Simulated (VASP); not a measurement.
# IrRu (P-6m2) in VASP: a series of runs, part 2 of 2

VASP 6.6.1. Earlier steps stand in the parts before.

**5. Single point, PBEsol**

This run uses another cell than the first one, of 14.34 Å³/atom, 1.096 times its volume.

INCAR

```
PREC = Accurate
ENCUT = 520
EDIFF = 1E-6
ISMEAR = -1
SIGMA = 0.15
LREAL = F
LASPH = T
NELM = 100
ALGO = Normal
ISIF = 2
LWAVE = F
LCHARG = F
GGA = PS
NBANDS = 18
```

KPOINTS

```
regular mesh
0
Gamma
  12 12 7
```

POSCAR

```
IrRu
1.0
    2.7518920715      0.0000000000      0.0000000000
   -1.3759465407      2.3832082919      0.0000000000
    0.0000000000      0.0000000000      4.3735789868
Ru Ir
1 1
Direct
    0.6666666667      0.3333333333      0.0000000000
    0.0000000000      0.0000000000      0.5000000000
```

Potentials or basis: VASP PAW PBE potentials, release 64 (Ru_pv, Ir).

Run with:

```
cat potpaw_PBE.64/Ru_pv/POTCAR potpaw_PBE.64/Ir/POTCAR > POTCAR
mpirun -np 1 vasp_std > vasp.out
```

OUTCAR:

```text
PREC = Accurate
   ENCUT = 520
   EDIFF = 1E-6
   ISMEAR = -1
   LREAL = F
   LASPH = T
   NELM = 100
   ISIF = 2
   GGA = PS

 ion  position               nearest neighbor table
   1  0.667  0.333  0.000-   2 2.70   2 2.70   2 2.70   2 2.70   2 2.70   2 2.70
   2  0.000  0.000  0.500-   1 2.70   1 2.70   1 2.70   1 2.70   1 2.70   1 2.70

  LATTYP: Found a hexagonal cell.
 ALAT       =     2.7518920715
 C/A-ratio  =     1.5892988799

  Lattice vectors:

 A1 = (   2.7518920715,   0.0000000000,   0.0000000000)
 A2 = (  -1.3759465407,   2.3832082919,   0.0000000000)
 A3 = (   0.0000000000,   0.0000000000,   4.3735789868)

Analysis of symmetry for initial positions (statically):
=====================================================================
 Subroutine PRICEL returns:
 Original cell was already a primitive cell.

 Routine SETGRP: Setting up the symmetry group for a
 hexagonal supercell.

 Subroutine GETGRP returns: Found 12 space group operations
 (whereof 12 operations were pure point group operations)
 out of a pool of 24 trial point group operations.

The static configuration has the point symmetry D_3h.

Analysis of symmetry for dynamics (positions and initial velocities):
=====================================================================
 Subroutine PRICEL returns:
 Original cell was already a primitive cell.

 Routine SETGRP: Setting up the symmetry group for a
 hexagonal supercell.

 Subroutine GETGRP returns: Found 12 space group operations
 (whereof 12 operations were pure point group operations)
 out of a pool of 24 trial point group operations.

The dynamic configuration has the point symmetry D_3h.

 Subroutine INISYM returns: Found 12 space group operations
 (whereof 12 operations are pure point group operations),
 and found     1 'primitive' translations

----------------------------------------------------------------------------------------

                                     Primitive cell

  volume of cell :      28.6834

  direct lattice vectors                    reciprocal lattice vectors
     2.751892071  0.000000000  0.000000000     0.363386344  0.209801294  0.000000000
    -1.375946541  2.383208292  0.000000000     0.000000000  0.419602434  0.000000000
     0.000000000  0.000000000  4.373578987     0.000000000  0.000000000  0.228645693

  length of vectors
     2.751892071  2.751892194  4.373578987     0.419602453  0.419602434  0.228645693

  position of ions in fractional coordinates (direct lattice)
     0.666666667  0.333333333  0.000000000
     0.000000000  0.000000000  0.500000000

  ion indices of the primitive-cell ions
   primitive index   ion index
                 1           1
                 2           2

----------------------------------------------------------------------------------------

 KPOINTS: regular mesh

Automatic generation of k-mesh.
 Grid dimensions read from file:
 generate k-points for:   12   12    7

 Generating k-lattice:

  Cartesian coordinates                     Fractional coordinates (reciprocal lattice)
     0.030282195  0.017483441  0.000000000     0.083333333  0.000000000  0.000000000
     0.000000000  0.034966869  0.000000000     0.000000000  0.083333333  0.000000000
     0.000000000  0.000000000  0.032663670     0.000000000  0.000000000  0.142857143

  Length of vectors
     0.034966871  0.034966869  0.032663670

  Shift w.r.t. Gamma in fractional coordinates (k-lattice)
     0.000000000  0.000000000  0.000000000

 Subroutine IBZKPT returns following result:
 ===========================================

 Found     76 irreducible k-points:

 Following reciprocal coordinates:
            Coordinates               Weight
  0.000000  0.000000  0.000000      1.000000
  0.083333  0.000000  0.000000      6.000000
  0.166667  0.000000  0.000000      6.000000
  0.250000  0.000000  0.000000      6.000000
  0.333333  0.000000  0.000000      6.000000
  0.416667  0.000000  0.000000      6.000000
[... 16 lines left out ...]
  0.250000  0.000000  0.142857     12.000000
  0.333333  0.000000  0.142857     12.000000
 [... further k-points ...]
   k-points           NKPTS =     76   k-points in BZ     NKDIM =     76   number of bands    NBANDS=     18
   number of dos      NEDOS =    301   number of ions     NIONS =      2
   total plane-waves  NPLWV =  14400
   dimension x,y,z NGX =    20 NGY =   20 NGZ =   36
   dimension x,y,z NGXF=    40 NGYF=   40 NGZF=   72
   ions per type =               1   1
   NGX,Y,Z   is equivalent  to a cutoff of  12.08, 12.08, 13.68 a.u.
   NGXF,Y,Z  is equivalent  to a cutoff of  24.16, 24.16, 27.37 a.u.
 SYSTEM =  unknown system
   PREC   = accura    normal or accurate (medium, high low for compatibility)
   ISTART =      0    job   : 0-new  1-cont  2-samecut
   ICHARG =      2    charge: 1-file 2-atom 10-const
   ISPIN  =      1    spin polarized calculation?
   LNONCOLLINEAR =      F non collinear calculations
   LSORBIT =      F    spin-orbit coupling
   LASPH  =      T    aspherical Exc in radial PAW
   ENCUT  =  520.0 eV  38.22 Ry    6.18 a.u.   5.12  5.12  8.13*2*pi/ulx,y,z
   NELM   =    100;   NELMIN=  2; NELMDL= -5     # of ELM steps
   EDIFF  = 0.1E-05   stopping-criterion for ELM
   LREAL  =      F    real-space projection
   EDIFFG = 0.1E-04   stopping-criterion for IOM
   NSW    =      0    number of steps for IOM
   IBRION =     -1    ionic relax: 0-MD 1-quasi-New 2-CG
   NFREE  =      0    steps in history (QN), initial steepest desc. (CG)
   ISIF   =      2    stress and relaxation
   ISYM   =      2    0-nonsym 1-usesym 2-fastsym
   POTIM  = 0.5000    time-step for ionic-motion
   TEBEG  =    0.0;   TEEND  =   0.0 temperature during run
   PSTRESS=    0.0 pullay stress
   NELECT =      23.0000    total number of electrons
   NUPDOWN=      -1.0000    fix difference up-down
   EMIN   =  10.00;   EMAX   =-10.00  energy-range for DOS
   EFERMI =   0.00;   METHOD = LEGACY
   ISMEAR =    -1;   SIGMA  =   0.15  broadening in eV -4-tet -1-fermi 0-gaus
   EFERMI_NEDOS =   21; number of points for ismear=-14 and -15
   IALGO  =     38    algorithm
   IMIX   =      4    mixing-type and parameters
     AMIX     =   0.40;   BMIX     =  1.00
     AMIX_MAG =   1.60;   BMIX_MAG =  1.00
  volume/ion in A,a.u.               =      14.34        96.78
  Fermi-wavevector in a.u.,A,eV,Ry     =   1.520923  2.874128 31.473102  2.313208
  Thomas-Fermi vector in A             =   2.629708
   LORBIT       =      0    0 simple, 1 ext, 2 COOP (PROOUT), +10 PAW based schemes
   GGA     = PS    functional components
   LHFCALC =     F    Hartree Fock is set to
   AEXX    =    0.0000 exact exchange contribution
   IVDW    =     0    specifies the selected vdW correction
   LEPSILON=     F    determine dielectric tensor
   LRPA    =     F    only Hartree local field effects (RPA)
 non-spin polarized calculation
  energy-cutoff  :      520.00
  volume of cell :       28.68
 maximum number of plane-waves:       784
   NGX = 11   NGY = 11   NGZ = 17

 number of electron      23.0000001 magnetization

 Free energy of the ion-electron system (eV)
  ---------------------------------------------------
  ext. energy  EPLUGINS =         0.00000000
  ---------------------------------------------------
  free energy    TOTEN  =       -20.06696053 eV

  energy without entropy =      -19.91500899  energy(sigma->0) =      -19.99098476

 E-fermi :  10.9749     XC(G=0): -13.9847

 val. band max:       10.9723144797   @ k =   0.3333   0.0000   0.2857
 cond. band min:      10.9824840038   @ k =   0.1667   0.0000   0.4286
 fundamental gap:      0.0101695241
 Fermi energy:        10.9749009326

 k-point     1 :       0.0000    0.0000    0.0000
  band No.  band energies     occupation
      1     -32.2113      2.00000
      2     -31.7672      2.00000
      3     -31.7672      2.00000
      4       1.1631      2.00000
      5       4.1624      2.00000
      6       7.5488      2.00000
[... 10 lines left out ...]
     17      21.1959      0.00000
     18      25.4659      0.00000

 k-point     2 :       0.0833    0.0000    0.0000
  band No.  band energies     occupation
      1     -32.2060      2.00000
      2     -31.8106      2.00000
      3     -31.7774      2.00000
      4       1.4257      2.00000
      5       4.3537      2.00000
      6       7.2300      2.00000
[... 10 lines left out ...]
     17      21.1958      0.00000
     18      25.8864      0.00000
[... 442 lines left out ...]
 k-point    24 :       0.3333    0.0000    0.1429
  band No.  band energies     occupation
      1     -32.2409      2.00000
      2     -32.1520      2.00000
      3     -31.8800      2.00000
      4       3.8716      2.00000
      5       5.0137      2.00000
      6       5.8596      2.00000
[... 10 lines left out ...]
     17      21.1970      0.00000
     18      21.9599      0.00000

 [... further k-points ...]
[... 5 lines left out ...]
  --------------------------------------------------------------------------------------
  -------------------------------------------------------------------------------------
  Total       -2.5664369     -2.5664365     -2.5706833      0.0000005     -0.0000000      0.0000000
  in kB     -143.3543224   -143.3543043   -143.5915171      0.0000304     -0.0000000      0.0000000
  external PRESSURE =    -143.4333813 kB  Pullay stress =       0.0000000 kB

 VOLUME and BASIS-vectors are now :
 -----------------------------------------------------------------------------
  energy-cutoff  :      520.00
  volume of cell :       28.68
      direct lattice vectors                 reciprocal lattice vectors
     2.751892071  0.000000000  0.000000000     0.363386344  0.209801294  0.000000000
    -1.375946541  2.383208292  0.000000000     0.000000000  0.419602434  0.000000000
     0.000000000  0.000000000  4.373578987     0.000000000  0.000000000  0.228645693

 POSITION                                       TOTAL-FORCE (eV/Angst)
 -----------------------------------------------------------------------------------
      1.37595      0.79440      0.00000         0.000000      0.000000      0.000000
      0.00000      0.00000      2.18679         0.000000     -0.000000      0.000000
 -----------------------------------------------------------------------------------
    total drift:                                0.000002     -0.000001      0.000000

  FREE ENERGIE OF THE ION-ELECTRON SYSTEM (eV)
  ---------------------------------------------------
  free  energy   TOTEN  =       -20.0669605315 eV

  energy  without entropy=      -19.9150089854  energy(sigma->0) =      -19.99098476
```

stdout:

```text
POSCAR found type information on POSCAR RuIr
 POSCAR found :  2 types and       2 ions
 scaLAPACK will be used
 -----------------------------------------------------------------------------
|                                                                             |
|                                                                             |
|     You enforced a specific xc type in the INCAR file but a different       |
|     I HOPE YOU KNOW WHAT YOU ARE DOING!                                     |
|                                                                             |
 -----------------------------------------------------------------------------

 LDA part: xc-table for (Slater+PW92), standard interpolation
 POSCAR, INCAR and KPOINTS ok, starting setup
 FFT: planning ... GRIDC
 FFT: planning ... GRID_SOFT
 FFT: planning ... GRID
 WAVECAR not read
 entering main loop
```

Wall time 28 s (1 thread of AMD EPYC 7R13 (Zen 3), shared host); peak memory 0.14 GiB.

What came out:

- Free energy: -20.0670 eV
- Pressure: -14.3 GPa
- Band gap on the k mesh: none (metal or under the smearing width)

Levels at points of the mesh, in eV from the Fermi level:
```
           k point  band 7  band 8  band 9  band 10  band 11  band 12  band 13  band 14  band 15  band 16
(0.00, 0.00, 0.00)   -3.43   -2.98   -2.22    -2.22    -1.97    -1.97     0.19     0.65     0.65     8.41
(0.50, 0.00, 0.00)   -3.57   -2.69   -2.66    -2.16     0.80     1.35     1.39     3.21     4.82     9.18
```

Caveat: the PAW data sets were made with another functional, which shifts forces and pressure a little.

**6. Single point, PBEsol**

This run uses another cell than the first one, of 14.76 Å³/atom, 1.128 times its volume.

INCAR

```
SYSTEM = IrRu
PREC     = Accurate       ! precision mode
ENCUT    = 520            ! plane-wave cutoff, eV
EDIFF    = 1E-7           ! SCF threshold, eV
ISMEAR   = -1             ! smearing method
SIGMA    = 0.15           ! smearing width, eV
LREAL    = .FALSE.        ! projectors in reciprocal space
LASPH    = .TRUE.         ! aspherical terms in the spheres
NELM     = 80             ! most SCF steps
ALGO     = Normal         ! electronic algorithm
ISIF     = 2              ! what is computed and relaxed
LWAVE    = .FALSE.        ! write WAVECAR
LCHARG   = .FALSE.        ! write CHGCAR
GGA      = PS             ! functional
NBANDS   = 18             ! bands
```

KPOINTS

```
Automatic mesh
0
G
  12 12 7
  0 0 0
```

POSCAR

```
IrRu
1.0
    2.7783541956      0.0000000000      0.0000000000
   -1.3891776076      2.4061251621      0.0000000000
    0.0000000000      0.0000000000      4.4156352108
Ru Ir
1 1
Direct
    0.6666666667      0.3333333333      0.0000000000
    0.0000000000      0.0000000000      0.5000000000
```

Potentials or basis: VASP PAW PBE potentials, release 64 (Ru_pv, Ir).

Run with:

```
cat potpaw_PBE.64/Ru_pv/POTCAR potpaw_PBE.64/Ir/POTCAR > POTCAR
mpirun -np 1 vasp_std > vasp.out
```

Wall time 42 s (1 thread of AMD EPYC 7R13 (Zen 3), shared host); peak memory 0.16 GiB.

The run converged. Its results:

```yaml
Free_energy: -19.9719 eV
Pressure: -22.1 GPa
Band_gap_on_the_k_mesh: none (metal or under the smearing width)
```

Stress tensor (GPa, compression positive):
```
-21.95   0.00   0.00
  0.00 -21.95   0.00
  0.00   0.00 -22.39
```

Levels at points of the mesh, in eV from the Fermi level:
```csv
k point,band 7,band 8,band 9,band 10,band 11,band 12,band 13,band 14,band 15,band 16
"(0.00, 0.00, 0.00)",-3.28,-2.84,-2.12,-2.12,-1.89,-1.89,0.23,0.63,0.63,8.12
"(0.50, 0.00, 0.00)",-3.41,-2.58,-2.56,-2.06,0.76,1.29,1.33,3.09,4.65,8.98
```

Caveat: so large a pressure means that the cell lies far from this level's equilibrium, or that cutoff or potentials fall short; the potentials were made for another functional, which shifts forces and pressure. The run has no spin-orbit coupling, so splittings on Ir are missing.

**7. Overview**

```tsv
cell	gap on the mesh (eV)	pressure (GPa)
P-6m2, 13.09 Å³/atom	none	19.8
P-6m2, 13.51 Å³/atom	none	6.3
P-6m2, 13.92 Å³/atom	none	-5.0
P-6m2, 14.34 Å³/atom	none	-14.3
P-6m2, 14.76 Å³/atom	none	-22.1
```

Alike in all rows: task single point; level PBEsol; potentials or basis VASP PAW PBE potentials, release 64 (Ru_pv, Ir); no spin polarisation; k mesh 12 × 12 × 7; cutoff (eV) 520; smearing fermi-dirac 0.15 eV.

Every run on the cell as given and a fine mesh finds a metal.

Caveats: the PAW data sets were made with another functional, which shifts forces and pressure a little (some runs); so large a pressure means that the cell lies far from this level's equilibrium, or that cutoff or potentials fall short (some runs); the potentials were made for another functional, which shifts forces and pressure (some runs).

Total energies depend on the potentials used, so only differences within one code and one set of settings carry meaning.
